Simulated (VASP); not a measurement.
# ThTl3 (P1) in VASP: a series of runs

Runs on ThTl3. Level: PBEsol. Tasks: single point.

All numbers are computed with VASP 6.6.1; they aren't measurements. Logs are shortened: lines on timing, memory, paths and dates and some standing lists are left out, and cuts for length are marked.

## 1. The cell of the first run

The typed cell holds 4 atoms: a = 4.748 Å, b = 4.748 Å, c = 4.748 Å, α = 90.00°, β = 90.00°, γ = 90.00°.

## 2. Single point, PBEsol

Contents of INCAR:

```
SYSTEM = ThTl3
PREC = Accurate
ENCUT = 520
EDIFF = 1E-7
ISMEAR = -1
SIGMA = 0.08
LREAL = .FALSE.
LASPH = .TRUE.
NELM = 100
ALGO = Normal
ISIF = 2
LWAVE = .FALSE.
LCHARG = .FALSE.
GGA = PS
NBANDS = 34
```

Contents of KPOINTS:

```
regular mesh
0
G
  4 4 4
  0 0 0
```

Contents of POSCAR:

```
ThTl3
1.0
    4.7480000000      0.0000000000      0.0000000000
    0.0000000000      4.7480000000      0.0000000000
    0.0000000000      0.0000000000      4.7480000000
Th Tl
1 3
Direct
    0.0013561500      0.0063157119     -0.0140362258
    0.0054945240      0.4734505055      0.5020572873
    0.5152339933      0.0190970935      0.5088104465
    0.4777316765      0.5002818029      0.0050680286
```

Potentials or basis: VASP PAW PBE potentials, release 64 (Th, Tl_d).

The run is started by

```console
$ cat potpaw_PBE.64/Th/POTCAR potpaw_PBE.64/Tl_d/POTCAR > POTCAR
$ mpirun -np 1 vasp_std > vasp.out
```

OUTCAR:

```text
SYSTEM = ThTl3
   PREC = Accurate
   ENCUT = 520
   EDIFF = 1E-7
   ISMEAR = -1
   LREAL = .FALSE.
   LASPH = .TRUE.
   NELM = 100
   ISIF = 2
   GGA = PS

 ion  position               nearest neighbor table
   1  0.001  0.006  0.986-   2 3.19   3 3.23   4 3.26   4 3.30   2 3.31   3 3.33   3 3.39   2 3.42
                             4 3.42   4 3.46   3 3.48   2 3.52
   2  0.005  0.473  0.502-   3 3.17   1 3.19   3 3.24   4 3.26   4 3.28   1 3.31   1 3.42   4 3.44
                             4 3.46   3 3.48   1 3.52   3 3.55
   3  0.515  0.019  0.509-   2 3.17   1 3.23   2 3.24   4 3.29   4 3.31   1 3.33   1 3.39   4 3.41
                             4 3.44   1 3.48   2 3.48   2 3.55
   4  0.478  0.500  0.005-   2 3.26   1 3.26   2 3.28   3 3.29   1 3.30   3 3.31   3 3.41   1 3.42
                             3 3.44   2 3.44   1 3.46   2 3.46

  LATTYP: Found a simple cubic cell.
 ALAT       =     4.7480000000

  Lattice vectors:

 A1 = (   4.7480000000,   0.0000000000,   0.0000000000)
 A2 = (   0.0000000000,   4.7480000000,   0.0000000000)
 A3 = (   0.0000000000,   0.0000000000,   4.7480000000)

Analysis of symmetry for initial positions (statically):
=====================================================================
 Subroutine PRICEL returns:
 Original cell was already a primitive cell.

 Routine SETGRP: Setting up the symmetry group for a
 simple cubic supercell.

 Subroutine GETGRP returns: Found  1 space group operations
 (whereof  1 operations were pure point group operations)
 out of a pool of 48 trial point group operations.

The static configuration has the point symmetry C_1 .

Analysis of symmetry for dynamics (positions and initial velocities):
=====================================================================
 Subroutine PRICEL returns:
 Original cell was already a primitive cell.

 Routine SETGRP: Setting up the symmetry group for a
 simple cubic supercell.

 Subroutine GETGRP returns: Found  1 space group operations
 (whereof  1 operations were pure point group operations)
 out of a pool of 48 trial point group operations.

The dynamic configuration has the point symmetry C_1 .

 Subroutine INISYM returns: Found  1 space group operations
 (whereof  1 operations are pure point group operations),
 and found     1 'primitive' translations

----------------------------------------------------------------------------------------

                                     Primitive cell

  volume of cell :     107.0366

  direct lattice vectors                    reciprocal lattice vectors
     4.748000000  0.000000000  0.000000000     0.210614996  0.000000000  0.000000000
     0.000000000  4.748000000  0.000000000     0.000000000  0.210614996  0.000000000
     0.000000000  0.000000000  4.748000000     0.000000000  0.000000000  0.210614996

  length of vectors
     4.748000000  4.748000000  4.748000000     0.210614996  0.210614996  0.210614996

  position of ions in fractional coordinates (direct lattice)
     0.001356150  0.006315712  0.985963774
     0.005494524  0.473450505  0.502057287
     0.515233993  0.019097094  0.508810447
     0.477731676  0.500281803  0.005068029

  ion indices of the primitive-cell ions
   primitive index   ion index
                 1           1
                 2           2
                 3           3
                 4           4

----------------------------------------------------------------------------------------

 KPOINTS: regular mesh

Automatic generation of k-mesh.
 Grid dimensions read from file:
 generate k-points for:    4    4    4

 Generating k-lattice:

  Cartesian coordinates                     Fractional coordinates (reciprocal lattice)
     0.052653749  0.000000000  0.000000000     0.250000000  0.000000000  0.000000000
     0.000000000  0.052653749  0.000000000     0.000000000  0.250000000  0.000000000
     0.000000000  0.000000000  0.052653749     0.000000000  0.000000000  0.250000000

  Length of vectors
     0.052653749  0.052653749  0.052653749

  Shift w.r.t. Gamma in fractional coordinates (k-lattice)
     0.000000000  0.000000000  0.000000000

 Subroutine IBZKPT returns following result:
 ===========================================

 Found     36 irreducible k-points:

 Following reciprocal coordinates:
            Coordinates               Weight
  0.000000  0.000000  0.000000      1.000000
  0.250000  0.000000  0.000000      2.000000
  0.000000  0.250000  0.000000      2.000000
  0.000000  0.000000  0.250000      2.000000
  0.500000  0.000000  0.000000      1.000000
  0.000000  0.500000  0.000000      1.000000
[... 16 lines left out ...]
  0.250000  0.250000  0.250000      2.000000
 -0.250000  0.250000  0.250000      2.000000
 [... further k-points ...]
   k-points           NKPTS =     36   k-points in BZ     NKDIM =     36   number of bands    NBANDS=     34
   number of dos      NEDOS =    301   number of ions     NIONS =      4
   total plane-waves  NPLWV =  46656
   dimension x,y,z NGX =    36 NGY =   36 NGZ =   36
   dimension x,y,z NGXF=    72 NGYF=   72 NGZF=   72
   ions per type =               1   3
   NGX,Y,Z   is equivalent  to a cutoff of  12.60, 12.60, 12.60 a.u.
   NGXF,Y,Z  is equivalent  to a cutoff of  25.21, 25.21, 25.21 a.u.
 SYSTEM =  ThTl3
   PREC   = accura    normal or accurate (medium, high low for compatibility)
   ISTART =      0    job   : 0-new  1-cont  2-samecut
   ICHARG =      2    charge: 1-file 2-atom 10-const
   ISPIN  =      1    spin polarized calculation?
   LNONCOLLINEAR =      F non collinear calculations
   LSORBIT =      F    spin-orbit coupling
   LASPH  =      T    aspherical Exc in radial PAW
   ENCUT  =  520.0 eV  38.22 Ry    6.18 a.u.   8.83  8.83  8.83*2*pi/ulx,y,z
   NELM   =    100;   NELMIN=  2; NELMDL= -5     # of ELM steps
   EDIFF  = 0.1E-06   stopping-criterion for ELM
   LREAL  =      F    real-space projection
   EDIFFG = 0.1E-05   stopping-criterion for IOM
   NSW    =      0    number of steps for IOM
   IBRION =     -1    ionic relax: 0-MD 1-quasi-New 2-CG
   NFREE  =      0    steps in history (QN), initial steepest desc. (CG)
   ISIF   =      2    stress and relaxation
   ISYM   =      2    0-nonsym 1-usesym 2-fastsym
   POTIM  = 0.5000    time-step for ionic-motion
   TEBEG  =    0.0;   TEEND  =   0.0 temperature during run
   PSTRESS=    0.0 pullay stress
   NELECT =      51.0000    total number of electrons
   NUPDOWN=      -1.0000    fix difference up-down
   EMIN   =  10.00;   EMAX   =-10.00  energy-range for DOS
   EFERMI =   0.00;   METHOD = LEGACY
   ISMEAR =    -1;   SIGMA  =   0.08  broadening in eV -4-tet -1-fermi 0-gaus
   EFERMI_NEDOS =   21; number of points for ismear=-14 and -15
   IALGO  =     38    algorithm
   IMIX   =      4    mixing-type and parameters
     AMIX     =   0.40;   BMIX     =  1.00
     AMIX_MAG =   1.60;   BMIX_MAG =  1.00
  volume/ion in A,a.u.               =      26.76       180.58
  Fermi-wavevector in a.u.,A,eV,Ry     =   1.278657  2.416312 22.245044  1.634965
  Thomas-Fermi vector in A             =   2.411188
   LORBIT       =      0    0 simple, 1 ext, 2 COOP (PROOUT), +10 PAW based schemes
   GGA     = PS    functional components
   LHFCALC =     F    Hartree Fock is set to
   AEXX    =    0.0000 exact exchange contribution
   IVDW    =     0    specifies the selected vdW correction
   LEPSILON=     F    determine dielectric tensor
   LRPA    =     F    only Hartree local field effects (RPA)
 non-spin polarized calculation
  energy-cutoff  :      520.00
  volume of cell :      107.04
 maximum number of plane-waves:      2897
   NGX = 17   NGY = 17   NGZ = 17

 number of electron      51.0000001 magnetization

 Free energy of the ion-electron system (eV)
  ---------------------------------------------------
  ext. energy  EPLUGINS =         0.00000000
  ---------------------------------------------------
  free energy    TOTEN  =       -16.82373789 eV

  energy without entropy =      -16.74814483  energy(sigma->0) =      -16.78594136

 E-fermi :   7.8211     XC(G=0): -11.0470

 val. band max:        7.8131327814   @ k =   0.2500   0.2500   0.0000
 cond. band min:       7.8228866227   @ k =  -0.2500   0.2500   0.0000
 fundamental gap:      0.0097538414
 Fermi energy:         7.8211089968

 k-point     1 :       0.0000    0.0000    0.0000
  band No.  band energies     occupation
      1     -32.2649      2.00000
      2     -10.1691      2.00000
      3     -10.1567      2.00000
      4     -10.1489      2.00000
      5      -4.0946      2.00000
      6      -4.0818      2.00000
[... 26 lines left out ...]
     33      10.2046      0.00000
     34      10.2282      0.00000

 k-point     2 :       0.2500    0.0000    0.0000
  band No.  band energies     occupation
      1     -32.2638      2.00000
      2     -10.2501      2.00000
      3     -10.1792      2.00000
      4     -10.1640      2.00000
      5      -4.0399      2.00000
      6      -3.9975      2.00000
[... 26 lines left out ...]
     33      10.0089      0.00000
     34      10.3128      0.00000

 k-point     3 :       0.0000    0.2500    0.0000
  band No.  band energies     occupation
      1     -32.2638      2.00000
      2     -10.2577      2.00000
      3     -10.1741      2.00000
      4     -10.1612      2.00000
      5      -4.0525      2.00000
      6      -3.9873      2.00000
[... 26 lines left out ...]
     33      10.0072      0.00000
     34      10.3146      0.00000
[... 704 lines left out ...]
 k-point    23 :       0.2500    0.2500    0.2500
  band No.  band energies     occupation
      1     -32.2619      2.00000
      2     -10.2718      2.00000
      3     -10.2330      2.00000
      4     -10.2135      2.00000
      5      -3.9825      2.00000
      6      -3.9078      2.00000
[... 26 lines left out ...]
     33      10.0774      0.00000
     34      10.7383      0.00000

 k-point    24 :      -0.2500    0.2500    0.2500
  band No.  band energies     occupation
      1     -32.2620      2.00000
      2     -10.2638      2.00000
      3     -10.2332      2.00000
      4     -10.2205      2.00000
      5      -3.9871      2.00000
      6      -3.9148      2.00000
[... 26 lines left out ...]
     33      10.0785      0.00000
     34      10.7619      0.00000

 [... further k-points ...]

------------------------ aborting loop because EDIFF is reached ----------------------------------------

  FORCE on cell =-STRESS in cart. coord.  units (eV):
  Direction    XX          YY          ZZ          XY          YZ          ZX
  --------------------------------------------------------------------------------------
  -------------------------------------------------------------------------------------
  Total        0.5081203      0.5272350      0.6024705      0.2095861     -0.2367895      0.1613778
  in kB        7.6058018      7.8919201      9.0180838      3.1371912     -3.5443851      2.4155850
  external PRESSURE =       8.1719352 kB  Pullay stress =       0.0000000 kB

 VOLUME and BASIS-vectors are now :
 -----------------------------------------------------------------------------
  energy-cutoff  :      520.00
  volume of cell :      107.04
      direct lattice vectors                 reciprocal lattice vectors
     4.748000000  0.000000000  0.000000000     0.210614996  0.000000000  0.000000000
     0.000000000  4.748000000  0.000000000     0.000000000  0.210614996  0.000000000
     0.000000000  0.000000000  4.748000000     0.000000000  0.000000000  0.210614996

 POSITION                                       TOTAL-FORCE (eV/Angst)
 -----------------------------------------------------------------------------------
      0.00644      0.02999      4.68136        -0.148115     -0.630758      0.583662
      0.02609      2.24794      2.38377        -0.079402      0.749918     -0.259816
      2.44633      0.09067      2.41583        -0.235782     -0.367012     -0.362898
      2.26827      2.37534      0.02406         0.463299      0.247852      0.039052
 -----------------------------------------------------------------------------------
    total drift:                               -0.000254     -0.000220     -0.000060

  FREE ENERGIE OF THE ION-ELECTRON SYSTEM (eV)
  ---------------------------------------------------
  free  energy   TOTEN  =       -16.8237378918 eV

  energy  without entropy=      -16.7481448293  energy(sigma->0) =      -16.78594136
```

Wall time 2.4 min (1 thread of Intel Xeon Platinum 8488C (Sapphire Rapids), shared host); peak memory 0.29 GiB.

Results:

| Property | Result |
| --- | --- |
| Free energy | -16.8237 eV |
| Pressure | 0.8 GPa |
| Largest force | 0.872 eV/Å |

Forces in eV/Å, atoms in the order of the input:
```
Th  -0.148 -0.631  0.584
Tl  -0.079  0.750 -0.260
Tl  -0.236 -0.367 -0.363
Tl   0.463  0.248  0.039
```

Levels at points of the mesh, in eV from the Fermi level:
| k point | band 21 | band 22 | band 23 | band 24 | band 25 | band 26 | band 27 | band 28 | band 29 | band 30 |
| --- | --- | --- | --- | --- | --- | --- | --- | --- | --- | --- |
| (0.00, 0.00, 0.00) | -4.31 | -4.25 | -1.23 | -1.19 | -1.16 | 0.90 | 0.92 | 0.94 | 1.79 | 2.16 |
| (0.50, 0.00, 0.00) | -7.61 | -3.71 | -1.64 | -1.62 | -1.41 | 0.75 | 0.88 | 1.12 | 1.42 | 1.81 |
| (0.00, 0.50, 0.00) | -7.40 | -3.73 | -1.65 | -1.65 | -1.33 | 0.77 | 0.83 | 1.12 | 1.43 | 1.81 |
| (0.00, 0.00, 0.50) | -7.59 | -3.72 | -1.69 | -1.60 | -1.34 | 0.82 | 0.85 | 1.04 | 1.45 | 1.81 |
| (0.50, 0.50, 0.00) | -6.10 | -5.96 | -3.62 | -0.75 | -0.71 | 0.90 | 1.05 | 1.10 | 1.27 | 1.77 |
| (0.00, 0.50, 0.50) | -6.04 | -5.94 | -3.65 | -0.76 | -0.69 | 0.86 | 1.03 | 1.17 | 1.25 | 1.76 |
| (0.50, 0.00, 0.50) | -6.06 | -6.04 | -3.65 | -0.72 | -0.69 | 0.83 | 1.05 | 1.07 | 1.37 | 1.78 |
| (0.50, 0.50, 0.50) | -6.09 | -6.07 | -3.35 | -1.42 | -1.40 | -1.39 | 1.66 | 1.67 | 1.68 | 1.80 |

Caveat: the PAW data sets were made with another functional, which shifts forces and pressure a little; spin-orbit coupling is left out, which moves the levels of the heavy elements.

## 3. Single point, PBEsol

Contents of INCAR:

```
SYSTEM = ThTl3
ALGO = Normal ; EDIFF = 1E-6
ENCUT = 520 ; GGA = PS
ISIF = 2 ; ISMEAR = -1
LASPH = .TRUE. ; LCHARG = .FALSE.
LREAL = .FALSE. ; LWAVE = .FALSE.
NBANDS = 34 ; NELM = 100
PREC = Accurate ; SIGMA = 0.08
```

Contents of KPOINTS:

```
k-points
0
G
  4 4 4
  0 0 0
```

Contents of POSCAR:

```
ThTl3
1.0
    4.7480000000      0.0000000000      0.0000000000
    0.0000000000      4.7480000000      0.0000000000
    0.0000000000      0.0000000000      4.7480000000
Th Tl
1 3
Direct
    0.0013557287      0.0063138163     -0.0140353833
    0.0054945240      0.4734524010      0.5020566554
    0.5152333614      0.0190970935      0.5088093934
    0.4777329402      0.5002822241      0.0050686605
```

Potentials or basis: VASP PAW PBE potentials, release 64 (Th, Tl_d).

The run is started by

```console
$ cat potpaw_PBE.64/Th/POTCAR potpaw_PBE.64/Tl_d/POTCAR > POTCAR
$ mpirun -np 1 vasp_std > vasp.out
```

It took 2.5 min on 1 thread of Intel Xeon Platinum 8488C (Sapphire Rapids), shared host; peak memory 0.29 GiB.

It converged, with:

```
Free energy   : -16.8238 eV
Pressure      : 0.8 GPa
Largest force : 0.872 eV/Å
```

Forces on the atoms (eV/Å):
```
Th  -0.148 -0.631  0.584
Tl  -0.079  0.750 -0.260
Tl  -0.236 -0.367 -0.363
Tl   0.463  0.248  0.039
```

Stress tensor (GPa, compression positive):
```
 0.77  0.31  0.24
 0.31  0.79 -0.35
 0.24 -0.35  0.91
```

Levels at points of the mesh, in eV from the Fermi level:
| k point | band 23 | band 24 | band 25 | band 26 | band 27 | band 28 |
| --- | --- | --- | --- | --- | --- | --- |
| (0.00, 0.00, 0.00) | -1.23 | -1.19 | -1.16 | 0.90 | 0.92 | 0.94 |
| (0.50, 0.00, 0.00) | -1.64 | -1.62 | -1.41 | 0.75 | 0.88 | 1.12 |
| (0.00, 0.50, 0.00) | -1.65 | -1.65 | -1.33 | 0.77 | 0.83 | 1.12 |
| (0.00, 0.00, 0.50) | -1.69 | -1.60 | -1.34 | 0.82 | 0.85 | 1.04 |
| (0.50, 0.50, 0.00) | -3.62 | -0.75 | -0.71 | 0.90 | 1.05 | 1.10 |
| (0.00, 0.50, 0.50) | -3.65 | -0.76 | -0.69 | 0.86 | 1.03 | 1.17 |
| (0.50, 0.00, 0.50) | -3.65 | -0.72 | -0.69 | 0.83 | 1.05 | 1.07 |
| (0.50, 0.50, 0.50) | -3.35 | -1.42 | -1.40 | -1.39 | 1.66 | 1.67 |

Caveat: the PAW data sets were made with another functional, which shifts forces and pressure a little; spin-orbit coupling is left out, which moves the levels of the heavy elements.
